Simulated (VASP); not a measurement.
Shape and ions are relaxed at each volume.

Energy against volume of Sn (beta). Method: optB86b-vdW, VASP's PBE PAW potentials (set 64) (plane waves; VASP 6.6.1).

```json
[
 {"V (Å³/atom)": "26.015", "E (eV/atom)": "-0.68135"},
 {"V (Å³/atom)": "26.846", "E (eV/atom)": "-0.69539"},
 {"V (Å³/atom)": "27.676", "E (eV/atom)": "-0.69980"},
 {"V (Å³/atom)": "28.506", "E (eV/atom)": "-0.69620"},
 {"V (Å³/atom)": "29.336", "E (eV/atom)": "-0.68593"}
]
```

Problem. Fit a third-order Birch-Murnaghan equation of state.

Solution. 
* **volume per atom**: 27.69 Å³/atom
* **bulk modulus**: 51.2 GPa
* **pressure derivative of the bulk modulus**: 5.08

Measured: bulk modulus 57.0 GPa (computed value off by -10.1 %), as given by Tao Chen et al., Physical Review Materials (2023), arXiv:2209.05059. The calculation is for a static lattice, while the measured bulk modulus holds thermal and zero-point effects, which normally lower it, so they don't explain why the computed value is too low.

The compound is Sn in the beta structure. It was relaxed first.
